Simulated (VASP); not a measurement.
# BiTeBr (P3m1) in VASP: notebook

One crystal, BiTeBr, is run at these levels: PBE; tasks: single point.

All numbers are computed with VASP 6.6.1; they aren't measurements. Logs are shortened: lines on timing, memory, paths and dates and some standing lists are left out, and cuts for length are marked.

## 1. The structure

It takes space group P3m1 (No. 156, trigonal). Conventional cell: a = 4.346 Å, b = 4.346 Å, c = 7.218 Å, α = 90.00°, β = 90.00°, γ = 120.00°. Bi (site symmetry 3m) is surrounded by 3 Te at 3.05 Å and 3 Br at 3.12 Å. Te (site symmetry 3m) is surrounded by 3 Bi at 3.05 Å. Around Br (site symmetry 3m) lie 3 Bi at 3.12 Å.

The cell is a database's computed one.

## 2. Single point, PBE

Input file INCAR:

```
SYSTEM = BiTeBr
ALGO = Fast ; EDIFF = 1E-7
ENCUT = 520 ; GGA = PE
ISIF = 2 ; ISMEAR = 0
LASPH = .TRUE. ; LCHARG = .FALSE.
LREAL = .FALSE. ; LWAVE = .FALSE.
NBANDS = 21 ; NELM = 100
PREC = Accurate ; SIGMA = 0.02
```

Input file KPOINTS:

```
k-points
0
G
  9 9 4
  0 0 0
```

Input file POSCAR:

```
BiTeBr
1.0
    4.3462912084      0.0000000000      0.0000000000
   -2.1731456042      3.7639985987      0.0000000000
    0.0000000000      0.0000000000      7.2178379025
Bi Te Br
1 1 1
Direct
    0.0000000000      0.0000000000      0.0050287107
    0.3333333333      0.6666666667      0.2463538486
    0.6666666667      0.3333333333      0.7486174407
```

Potentials or basis: VASP PAW PBE potentials, release 64 (Bi_d, Te, Br).

On the command line:

```sh
$ cat potpaw_PBE.64/Bi_d/POTCAR potpaw_PBE.64/Te/POTCAR potpaw_PBE.64/Br/POTCAR > POTCAR
$ mpirun -np 1 vasp_std > vasp.out
```

OUTCAR:

```text
SYSTEM = BiTeBr
   EDIFF = 1E-7
   ENCUT = 520
   GGA = PE
   ISIF = 2
   ISMEAR = 0
   LASPH = .TRUE.
   LREAL = .FALSE.
   NELM = 100
   PREC = Accurate

 ion  position               nearest neighbor table
   1  0.000  0.000  0.005-   2 3.05   2 3.05   2 3.05   3 3.12   3 3.12   3 3.12
   2  0.333  0.667  0.246-   1 3.05   1 3.05   1 3.05
   3  0.667  0.333  0.749-   1 3.12   1 3.12   1 3.12

  LATTYP: Found a hexagonal cell.
 ALAT       =     4.3462912084
 C/A-ratio  =     1.6606889774

  Lattice vectors:

 A1 = (   4.3462912084,   0.0000000000,   0.0000000000)
 A2 = (  -2.1731456042,   3.7639985987,   0.0000000000)
 A3 = (   0.0000000000,   0.0000000000,   7.2178379025)

Analysis of symmetry for initial positions (statically):
=====================================================================
 Subroutine PRICEL returns:
 Original cell was already a primitive cell.

 Routine SETGRP: Setting up the symmetry group for a
 hexagonal supercell.

 Subroutine GETGRP returns: Found  6 space group operations
 (whereof  6 operations were pure point group operations)
 out of a pool of 24 trial point group operations.

The static configuration has the point symmetry C_3v.

Analysis of symmetry for dynamics (positions and initial velocities):
=====================================================================
 Subroutine PRICEL returns:
 Original cell was already a primitive cell.

 Routine SETGRP: Setting up the symmetry group for a
 hexagonal supercell.

 Subroutine GETGRP returns: Found  6 space group operations
 (whereof  6 operations were pure point group operations)
 out of a pool of 24 trial point group operations.

The dynamic configuration has the point symmetry C_3v.

 Subroutine INISYM returns: Found  6 space group operations
 (whereof  6 operations are pure point group operations),
 and found     1 'primitive' translations

----------------------------------------------------------------------------------------

                                     Primitive cell

  volume of cell :     118.0797

  direct lattice vectors                    reciprocal lattice vectors
     4.346291208  0.000000000  0.000000000     0.230081224  0.132837456  0.000000000
    -2.173145604  3.763998599  0.000000000     0.000000000  0.265674913  0.000000000
     0.000000000  0.000000000  7.217837903     0.000000000  0.000000000  0.138545644

  length of vectors
     4.346291208  4.346291208  7.217837903     0.265674913  0.265674913  0.138545644

  position of ions in fractional coordinates (direct lattice)
     0.000000000  0.000000000  0.005028711
     0.333333333  0.666666667  0.246353849
     0.666666667  0.333333333  0.748617441

  ion indices of the primitive-cell ions
   primitive index   ion index
                 1           1
                 2           2
                 3           3

----------------------------------------------------------------------------------------

 KPOINTS: k-points

Automatic generation of k-mesh.
 Grid dimensions read from file:
 generate k-points for:    9    9    4

 Generating k-lattice:

  Cartesian coordinates                     Fractional coordinates (reciprocal lattice)
     0.025564580  0.014759717  0.000000000     0.111111111  0.000000000  0.000000000
     0.000000000  0.029519435  0.000000000     0.000000000  0.111111111  0.000000000
     0.000000000  0.000000000  0.034636411     0.000000000  0.000000000  0.250000000

  Length of vectors
     0.029519435  0.029519435  0.034636411

  Shift w.r.t. Gamma in fractional coordinates (k-lattice)
     0.000000000  0.000000000  0.000000000

 Subroutine IBZKPT returns following result:
 ===========================================

 Found     43 irreducible k-points:

 Following reciprocal coordinates:
            Coordinates               Weight
  0.000000  0.000000  0.000000      1.000000
  0.111111  0.000000  0.000000      6.000000
  0.222222  0.000000  0.000000      6.000000
  0.333333  0.000000  0.000000      6.000000
  0.444444  0.000000  0.000000      6.000000
  0.111111  0.111111  0.000000      6.000000
[... 16 lines left out ...]
  0.222222  0.111111  0.250000     12.000000
 -0.111111  0.333333  0.250000     12.000000
 [... further k-points ...]
   k-points           NKPTS =     43   k-points in BZ     NKDIM =     43   number of bands    NBANDS=     21
   number of dos      NEDOS =    301   number of ions     NIONS =      3
   total plane-waves  NPLWV =  55296
   dimension x,y,z NGX =    32 NGY =   32 NGZ =   54
   dimension x,y,z NGXF=    64 NGYF=   64 NGZF=  108
   ions per type =               1   1   1
   NGX,Y,Z   is equivalent  to a cutoff of  12.24, 12.24, 12.44 a.u.
   NGXF,Y,Z  is equivalent  to a cutoff of  24.48, 24.48, 24.88 a.u.
 SYSTEM =  BiTeBr
   PREC   = accura    normal or accurate (medium, high low for compatibility)
   ISTART =      0    job   : 0-new  1-cont  2-samecut
   ICHARG =      2    charge: 1-file 2-atom 10-const
   ISPIN  =      1    spin polarized calculation?
   LNONCOLLINEAR =      F non collinear calculations
   LSORBIT =      F    spin-orbit coupling
   LASPH  =      T    aspherical Exc in radial PAW
   ENCUT  =  520.0 eV  38.22 Ry    6.18 a.u.   8.08  8.08 13.42*2*pi/ulx,y,z
   NELM   =    100;   NELMIN=  2; NELMDL= -5     # of ELM steps
   EDIFF  = 0.1E-06   stopping-criterion for ELM
   LREAL  =      F    real-space projection
   EDIFFG = 0.1E-05   stopping-criterion for IOM
   NSW    =      0    number of steps for IOM
   IBRION =     -1    ionic relax: 0-MD 1-quasi-New 2-CG
   NFREE  =      0    steps in history (QN), initial steepest desc. (CG)
   ISIF   =      2    stress and relaxation
   ISYM   =      2    0-nonsym 1-usesym 2-fastsym
   POTIM  = 0.5000    time-step for ionic-motion
   TEBEG  =    0.0;   TEEND  =   0.0 temperature during run
   PSTRESS=    0.0 pullay stress
   NELECT =      28.0000    total number of electrons
   NUPDOWN=      -1.0000    fix difference up-down
   EMIN   =  10.00;   EMAX   =-10.00  energy-range for DOS
   EFERMI =   0.00;   METHOD = LEGACY
   ISMEAR =     0;   SIGMA  =   0.02  broadening in eV -4-tet -1-fermi 0-gaus
   EFERMI_NEDOS =   21; number of points for ismear=-14 and -15
   IALGO  =     68    algorithm
   IMIX   =      4    mixing-type and parameters
     AMIX     =   0.40;   BMIX     =  1.00
     AMIX_MAG =   1.60;   BMIX_MAG =  1.00
  volume/ion in A,a.u.               =      39.36       265.61
  Fermi-wavevector in a.u.,A,eV,Ry     =   1.013295  1.914849 13.969998  1.026766
  Thomas-Fermi vector in A             =   2.146455
   LORBIT       =      0    0 simple, 1 ext, 2 COOP (PROOUT), +10 PAW based schemes
   GGA     = PE    functional components
   LHFCALC =     F    Hartree Fock is set to
   AEXX    =    0.0000 exact exchange contribution
   IVDW    =     0    specifies the selected vdW correction
   LEPSILON=     F    determine dielectric tensor
   LRPA    =     F    only Hartree local field effects (RPA)
 non-spin polarized calculation
 RMM-DIIS sequential band-by-band and
 Gauss-broadening in eV      SIGMA  =   0.02
  energy-cutoff  :      520.00
  volume of cell :      118.08
 maximum number of plane-waves:      3202
   NGX = 17   NGY = 17   NGZ = 27

 number of electron      28.0000000 magnetization

 Free energy of the ion-electron system (eV)
  ---------------------------------------------------
  ext. energy  EPLUGINS =         0.00000000
  ---------------------------------------------------
  free energy    TOTEN  =       -10.19444131 eV

  energy without entropy =      -10.19444131  energy(sigma->0) =      -10.19444131

 E-fermi :   2.4327     XC(G=0):  -8.0688

 val. band max:        2.2781150633   @ k =   0.1111   0.0000   0.5000
 cond. band min:       3.6353763109   @ k =   0.0000   0.0000   0.5000
 fundamental gap:      1.3572612476
 Fermi energy:         2.4326665035

 k-point     1 :       0.0000    0.0000    0.0000
  band No.  band energies     occupation
      1     -20.1763      2.00000
      2     -20.1763      2.00000
      3     -20.1714      2.00000
      4     -20.1652      2.00000
      5     -20.1651      2.00000
      6     -11.8306      2.00000
[... 13 lines left out ...]
     20      10.1351      0.00000
     21      10.1591      0.00000

 k-point     2 :       0.1111    0.0000    0.0000
  band No.  band energies     occupation
      1     -20.1771      2.00000
      2     -20.1747      2.00000
      3     -20.1704      2.00000
      4     -20.1662      2.00000
      5     -20.1653      2.00000
      6     -11.7931      2.00000
[... 13 lines left out ...]
     20       9.7638      0.00000
     21      10.2481      0.00000

 k-point     3 :       0.2222    0.0000    0.0000
  band No.  band energies     occupation
      1     -20.1796      2.00000
      2     -20.1706      2.00000
      3     -20.1692      2.00000
      4     -20.1670      2.00000
      5     -20.1655      2.00000
      6     -11.6958      2.00000
[... 13 lines left out ...]
     20       9.9132      0.00000
     21      10.5592      0.00000

 k-point     4 :       0.3333    0.0000    0.0000
  band No.  band energies     occupation
      1     -20.1831      2.00000
      2     -20.1714      2.00000
      3     -20.1681      2.00000
      4     -20.1637      2.00000
      5     -20.1635      2.00000
      6     -11.5808      2.00000
[... 13 lines left out ...]
     20      10.3264      0.00000
     21      11.3543      0.00000

 k-point     5 :       0.4444    0.0000    0.0000
  band No.  band energies     occupation
      1     -20.1857      2.00000
      2     -20.1727      2.00000
      3     -20.1681      2.00000
      4     -20.1614      2.00000
      5     -20.1607      2.00000
      6     -11.5031      2.00000
[... 13 lines left out ...]
     20      10.9876      0.00000
     21      11.7336      0.00000
[... 382 lines left out ...]
     20      10.7130      0.00000
     21      11.1310      0.00000

 k-point    22 :       0.1111    0.1111    0.2500
  band No.  band energies     occupation
      1     -20.1781      2.00000
      2     -20.1728      2.00000
      3     -20.1683      2.00000
      4     -20.1677      2.00000
      5     -20.1655      2.00000
      6     -11.7217      2.00000
[... 13 lines left out ...]
     20       9.7781      0.00000
     21      10.2512      0.00000

 k-point    23 :       0.2222    0.1111    0.2500
  band No.  band energies     occupation
      1     -20.1805      2.00000
      2     -20.1706      2.00000
      3     -20.1696      2.00000
      4     -20.1665      2.00000
      5     -20.1634      2.00000
      6     -11.6167      2.00000
[... 13 lines left out ...]
     20      10.1609      0.00000
     21      10.6985      0.00000

 k-point    24 :      -0.1111    0.3333    0.2500
  band No.  band energies     occupation
      1     -20.1805      2.00000
      2     -20.1706      2.00000
      3     -20.1696      2.00000
      4     -20.1665      2.00000
      5     -20.1634      2.00000
      6     -11.6168      2.00000
[... 13 lines left out ...]
     20       9.7061      0.00000
     21      10.5052      0.00000

 [... further k-points ...]

------------------------ aborting loop because EDIFF is reached ----------------------------------------

  FORCE on cell =-STRESS in cart. coord.  units (eV):
  Direction    XX          YY          ZZ          XY          YZ          ZX
  --------------------------------------------------------------------------------------
  -------------------------------------------------------------------------------------
  Total       -0.0003341     -0.0003341      0.0115855      0.0000000     -0.0000000      0.0000000
  in kB       -0.0045326     -0.0045326      0.1571985      0.0000000     -0.0000000      0.0000000
  external PRESSURE =       0.0493778 kB  Pullay stress =       0.0000000 kB

 VOLUME and BASIS-vectors are now :
 -----------------------------------------------------------------------------
  energy-cutoff  :      520.00
  volume of cell :      118.08
      direct lattice vectors                 reciprocal lattice vectors
     4.346291208  0.000000000  0.000000000     0.230081224  0.132837456  0.000000000
    -2.173145604  3.763998599  0.000000000     0.000000000  0.265674913  0.000000000
     0.000000000  0.000000000  7.217837903     0.000000000  0.000000000  0.138545644

 POSITION                                       TOTAL-FORCE (eV/Angst)
 -----------------------------------------------------------------------------------
      0.00000      0.00000      0.03630        -0.000000      0.000000     -0.012955
     -0.00000      2.50933      1.77814        -0.000000      0.000000      0.013497
      2.17315      1.25467      5.40340         0.000000     -0.000000     -0.000542
 -----------------------------------------------------------------------------------
    total drift:                               -0.000000      0.000000      0.000222

  FREE ENERGIE OF THE ION-ELECTRON SYSTEM (eV)
  ---------------------------------------------------
  free  energy   TOTEN  =       -10.1944413074 eV

  energy  without entropy=      -10.1944413074  energy(sigma->0) =      -10.19444131
```

Wall time 50 s (1 thread of Intel Xeon 6975P-C (Granite Rapids), shared host); peak memory 0.3 GiB.

What came out:

```
Free energy            : -10.1944 eV
Pressure               : 0.0 GPa
Largest force          : 0.013 eV/Å
Band gap on the k mesh : 1.36 eV, indirect (least direct gap 1.45 eV)
```

Forces in eV/Å, atoms in the order of the input:
```
Bi   0.000  0.000 -0.013
Te   0.000  0.000  0.013
Br   0.000  0.000 -0.001
```

Levels at points of the mesh, in eV from the valence-band top:
```
           k point  band 12  band 13  band 14  band 15  band 16  band 17
(0.00, 0.00, 0.00)    -0.58    -0.40    -0.40     1.62     2.49     2.49
(0.00, 0.00, 0.50)    -0.36    -0.36    -0.10     1.36     2.40     2.40
```

Caveat: spin-orbit coupling is left out, which as a rule narrows the gap of such compounds by several tenths of an eV; an odd mesh through Γ misses points on the zone boundary, where band edges often lie; this functional lacks dispersion, which binds the layers, so the pressure and a relaxed spacing across them are unreliable. A hybrid or GW would open this gap; PBE tends to underestimate it.

## 3. Single point, PBE (biaxial strain in the a-b plane, c and atoms relaxed: +2.0 %)

Input file INCAR:

```
  PREC = Accurate
  ENCUT = 520
  EDIFF = 1E-7
  ISMEAR = 0
  SIGMA = 0.02
  LREAL = False
  LASPH = True
  NELM = 100
  ALGO = Normal
  ISIF = 2
  LWAVE = False
  LCHARG = False
  GGA = PE
  NBANDS = 21
```

Input file KPOINTS:

```
Automatic mesh
0
Gamma
  9 9 4
```

Input file POSCAR:

```
BiTeBr
1.0
    4.4332170325      0.0000000000      0.0000000000
   -2.2166085163      3.8392785707      0.0000000000
    0.0000000000      0.0000000000      7.0934232714
Bi Te Br
1 1 1
Direct
    0.0000000000      0.0000000000      0.0048201036
    0.3333333333      0.6666666667      0.2446931612
    0.6666666667      0.3333333333      0.7504867353
```

Potentials or basis: VASP PAW PBE potentials, release 64 (Bi_d, Te, Br).

On the command line:

```sh
$ cat potpaw_PBE.64/Bi_d/POTCAR potpaw_PBE.64/Te/POTCAR potpaw_PBE.64/Br/POTCAR > POTCAR
$ mpirun -np 1 vasp_std > vasp.out
```

Wall time 63 s (1 thread of Intel Xeon 6975P-C (Granite Rapids), shared host); peak memory 0.32 GiB.

It converged, with:

```
Free energy            : -10.1807 eV
Pressure               : -0.6 GPa
Largest force          : 0.011 eV/Å
Band gap on the k mesh : 1.22 eV, indirect (least direct gap 1.30 eV)
```

Forces on the atoms (eV/Å):
```
Bi   0.000  0.000 -0.009
Te   0.000  0.000  0.011
Br   0.000  0.000 -0.002
```

Stress tensor (GPa, compression positive):
```
-0.91  0.00  0.00
 0.00 -0.91  0.00
 0.00  0.00  0.00
```

Levels at points of the mesh, in eV from the valence-band top:
```tsv
k point	band 10	band 11	band 12	band 13	band 14	band 15	band 16	band 17	band 18	band 19
(0.00, 0.00, 0.00)	-1.62	-1.62	-0.47	-0.47	-0.41	1.47	2.46	2.46	6.12	7.63
(0.00, 0.00, 0.50)	-1.63	-1.63	-0.42	-0.42	-0.08	1.22	2.35	2.35	6.61	7.51
```

Caveat: spin-orbit coupling is left out, which as a rule narrows the gap of such compounds by several tenths of an eV; an odd mesh through Γ misses points on the zone boundary, where band edges often lie; this functional lacks dispersion, which binds the layers, so the pressure and a relaxed spacing across them are unreliable.

(Part 1 of 2 ends here.)
